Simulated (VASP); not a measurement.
## BaPm in VASP: convergence with k mesh

Input of the first run (k mesh 2 × 2 × 1); the others differ in this setting and in those tied to it:

File INCAR:

```
ALGO = Normal
EDIFF = 1E-6
ENCUT = 500
GGA = PE
ISIF = 2
ISMEAR = 1
ISPIN = 2
LASPH = T
LCHARG = F
LMAXMIX = 6
LORBIT = 11
LREAL = F
LWAVE = F
MAGMOM = 4 0
NELM = 120
PREC = Accurate
SIGMA = 0.1
```

KPOINTS

```
k-points
0
Gamma
  2 2 1
```

POSCAR

```
BaPm
1.0
    3.9675108916      0.0000000000      0.0000000000
   -1.9837554458      3.4359652219      0.0000000000
    0.0000000000      0.0000000000      6.5226240000
Pm Ba
1 1
Direct
    0.6666666667      0.3333333333      0.0000000000
    0.0000000000      0.0000000000      0.5000000000
```

Potentials or basis: VASP PAW PBE potentials, release 64 (Pm, Ba_sv).

Run with:

```sh
$ cat potpaw_PBE.64/Pm/POTCAR potpaw_PBE.64/Ba_sv/POTCAR > POTCAR
$ mpirun -np 1 vasp_std > vasp.out
```

The cell comes from a database or a generator and needn't be the stable form of this composition.

Hardware: 1 thread of Intel(R) Xeon(R) 6975P-C (Granite Rapids), with other jobs on the host.

Q: The values tried are 2 × 2 × 1, 3 × 3 × 2, 4 × 4 × 2, 5 × 5 × 3, 6 × 6 × 3, 7 × 7 × 4, 9 × 9 × 5, 11 × 11 × 6, 13 × 13 × 7, loosest first. From which on does the energy stay within 1 meV/atom of the tightest run that finished?

A: From 9 × 9 × 5 on.

```csv
k mesh,"energy less the tightest run, at zero smearing (meV/atom)",pressure (GPa),largest site moment (μB),SCF cycles,CPU time (s),peak memory (GiB)
2 × 2 × 1,-536.67,-3.57,4.52,30,27,0.23
3 × 3 × 2,-59.31,-0.14,4.69,23,30,0.24
4 × 4 × 2,-19.42,1.37,4.55,26,39,0.24
5 × 5 × 3,-0.37,1.45,4.64,26,40,0.25
6 × 6 × 3,3.12,1.57,4.64,27,63,0.26
7 × 7 × 4,1.42,1.37,4.66,31,93,0.27
9 × 9 × 5,-0.71,1.24,4.67,24,120,0.3
11 × 11 × 6,0.88,1.36,4.65,24,170,0.36
13 × 13 × 7,0.00,1.34,4.66,24,280,0.4
```

Against the tightest run, the pressure stays within 0.1 GPa from 7 × 7 × 4 on; the largest site moment stays within 0.02 μB from 7 × 7 × 4 on. Meshes of other sizes hit other points, so gaps and Fermi surfaces needn't settle smoothly. The tightest run that finished is the yardstick and may itself not be fully converged.

Caveat, for the tightest run too: the magnetic or orbital state may not be the lowest; spin-orbit coupling is left out, which moves the levels of the heavy elements; without U or exact exchange the f levels are misplaced, which can close gaps and shift moments and volumes. The state reached can hang on the start; a lower one may exist.
